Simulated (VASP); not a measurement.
CsLaO3, 5 atoms in the cell. It takes space group Pm-3m (No. 221, cubic). The conventional cell has a = 4.765 Å, b = 4.765 Å, c = 4.765 Å, α = 90.00°, β = 90.00°, γ = 90.00°. La (site symmetry m-3m) is surrounded by 6 O at 2.38 Å. Cs (site symmetry m-3m) has 12 O at 3.37 Å as nearest neighbours. Around O (site symmetry 4/mmm) lie 2 La at 2.38 Å. The cell comes from a database or a generator and needn't be the stable form of this composition.

| Item | Value |
| --- | --- |
| Program | VASP 6.6.1 |
| Task | relaxation of cell and atoms |
| Functional | LDA |
| Potentials or basis | VASP PAW LDA potentials, release 64 (La, Cs_sv, O) |
| Cutoff | 600 eV |
| k mesh | 5 × 5 × 5 |
| Occupations | fermi-dirac, width 0.05 eV |
| Spin | no spin polarisation |
| Target pressure | 5 GPa |
| Further INCAR settings | ALGO = Normal; EDIFF = 1e-06; IBRION = 2; EDIFFG = -0.01; NSW = 60; ISIF = 3 |
| Target pressure | 5 GPa |

Potentials or basis: VASP PAW LDA potentials, release 64 (La, Cs_sv, O).

Run with:

```sh
$ cat potpaw_LDA.64/La/POTCAR potpaw_LDA.64/Cs_sv/POTCAR potpaw_LDA.64/O/POTCAR > POTCAR
$ mpirun -np 1 vasp_std > vasp.out
```

Hardware: 1 thread of Intel(R) Xeon(R) Platinum 8488C (Sapphire Rapids), with other jobs on the host.

Question: Estimate the wall time of this run.

Answer: Run time: 3.7 min on 1 thread of Intel(R) Xeon(R) Platinum 8488C (Sapphire Rapids), on a shared host, peak memory 0.22 GiB. Counts: scf iterations 74, k points 10, ion steps 10.
